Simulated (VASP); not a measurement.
**VS2 in VASP: convergence with vacuum**

Input of the first run (vacuum 4); the others differ in this setting and in those tied to it:

INCAR

```
PREC = Accurate
ENCUT = 520
EDIFF = 1E-6
ISMEAR = 0
SIGMA = 0.02
LREAL = F
LASPH = T
NELM = 150
ALGO = Normal
ISIF = 2
LWAVE = F
LCHARG = F
ISPIN = 2
MAGMOM = 0 0 0 0 2 2
LORBIT = 11
LMAXMIX = 4
LDIPOL = T
IDIPOL = 3
DIPOL = 0.5 0.5 0.500
METAGGA = R2SCAN
LMIXTAU = T
```

KPOINTS

```
regular mesh
0
Gamma
  9 9 1
```

Contents of POSCAR:

```
VS2
1.0
    3.2685498831      0.0000000000      0.0000000000
   -1.6342749416      2.8306472324      0.0000000000
    0.0000000000      0.0000000000     12.9874843585
S V
4 2
Direct
    0.0000000000      0.0000000000      0.1539944107
    0.3333333333      0.6666666667      0.3731394092
    0.6666666667      0.3333333333      0.6268605908
    0.0000000000      0.0000000000      0.8460055893
    0.6666666667      0.3333333333      0.2635669099
    0.3333333334      0.6666666667      0.7364330901
```

Potentials or basis: VASP PAW PBE potentials, release 64 (S, V_sv).

The run is started by

```console
$ cat potpaw_PBE.64/S/POTCAR potpaw_PBE.64/V_sv/POTCAR > POTCAR
$ mpirun -np 1 vasp_std > vasp.out
```

Hardware: 1 thread of AMD EPYC 9R45 96-Core Processor (Zen 5), with other jobs on the host.

| vacuum | energy less the tightest run, at zero smearing (meV/atom) | gap on the mesh (eV) | SCF cycles | CPU time (s) | peak memory (GiB) |
| --- | --- | --- | --- | --- | --- |
| 4 | -2.17 | 0.121 | 23 | 320 | 0.3 |
| 6 | -0.20 | 0.164 | 30 | 440 | 0.34 |
| 8 | -0.13 | 0.163 | 36 | 610 | 0.38 |
| 10 | -0.14 | 0.164 | 45 | 850 | 0.41 |
| 12 | -0.05 | 0.164 | 48 | 1000 | 0.45 |
| 15 | 0.00 | 0.164 | 46 | 1100 | 0.5 |
| 20 | 0.00 | 0.164 | 51 | 1500 | 0.59 |

Against the tightest run, the energy stays within 1 meV/atom from 6 on; the gap on the mesh stays within 0.01 eV from 6 on. The tightest run that finished is the yardstick and may itself not be fully converged.
